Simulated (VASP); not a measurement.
**H2Pd4I8O: single point with PBEsol**

The system is H2Pd4I8O, a slab with vacuum.

```
Pd I O H
1.0
     7.00015    0.00000    0.00000
     0.00000    7.98467    0.00000
     0.00000    0.00000   19.82550
Pd I O H
4 8 1 2
Direct
  0.00000 0.00000 0.05044
  0.49976 0.49990 0.14306
  0.00231 0.99955 0.24980
  0.50285 0.49241 0.33464
  0.30319 0.35933 0.05044
  0.81941 0.13219 0.14664
  0.18087 0.86736 0.14657
  0.69681 0.64067 0.05044
  0.31485 0.36554 0.24464
  0.80551 0.13824 0.33640
  0.20231 0.85932 0.33985
  0.68324 0.63513 0.24549
  0.43450 0.26414 0.39774
  0.45336 0.18668 0.35797
  0.29642 0.28090 0.39200
```

```
Program             : VASP 6.6.1
Task                : single point
Functional          : PBEsol
Potentials or basis : VASP PAW PBE potentials, release 64 (Pd, I, O, H)
Cutoff              : 520 eV
k mesh              : 1 × 1 × 1
Occupations         : fermi-dirac, width 0.02 eV
Spin                : no spin polarisation
```

```yaml
Largest_force: 1.358 eV/Å
Band_gap_on_the_k_mesh: 0.27 eV, direct
```

Forces in eV/Å, atoms in the order of the input:
```
Pd   0.002 -0.006  0.307
Pd   0.042  0.008  0.126
Pd   0.248 -0.302 -1.070
Pd   0.618 -0.531  1.087
I   -0.260 -0.107 -0.021
I   -0.104  0.154  0.194
I    0.185 -0.204  0.094
I    0.243  0.082 -0.015
I   -0.655 -0.248 -1.155
I   -0.200  0.275  0.450
I    0.321 -0.117  0.250
I    0.235  0.654 -0.689
O   -0.703  0.461 -0.931
H    0.420 -0.008  0.685
H   -0.392 -0.110  0.688
```

Levels at points of the mesh, in eV from the valence-band top:
| k point | band 48 | band 49 | band 50 | band 51 | band 52 | band 53 | band 54 | band 55 | band 56 | band 57 |
| --- | --- | --- | --- | --- | --- | --- | --- | --- | --- | --- |
| (0.00, 0.00, 0.00) | -0.26 | -0.24 | -0.11 | -0.04 | 0.00 | 0.27 | 0.46 | 1.28 | 1.38 | 2.44 |

Run time: 3.6 min on 1 thread of Intel(R) Xeon(R) Platinum 8488C (Sapphire Rapids) (shared host), peak memory 0.95 GiB.

Caveat: the PAW data sets were made with another functional, which shifts forces and pressure a little; spin-orbit coupling is left out, which moves the levels of the heavy elements. As with any semilocal functional, this PBEsol gap is likely too small.
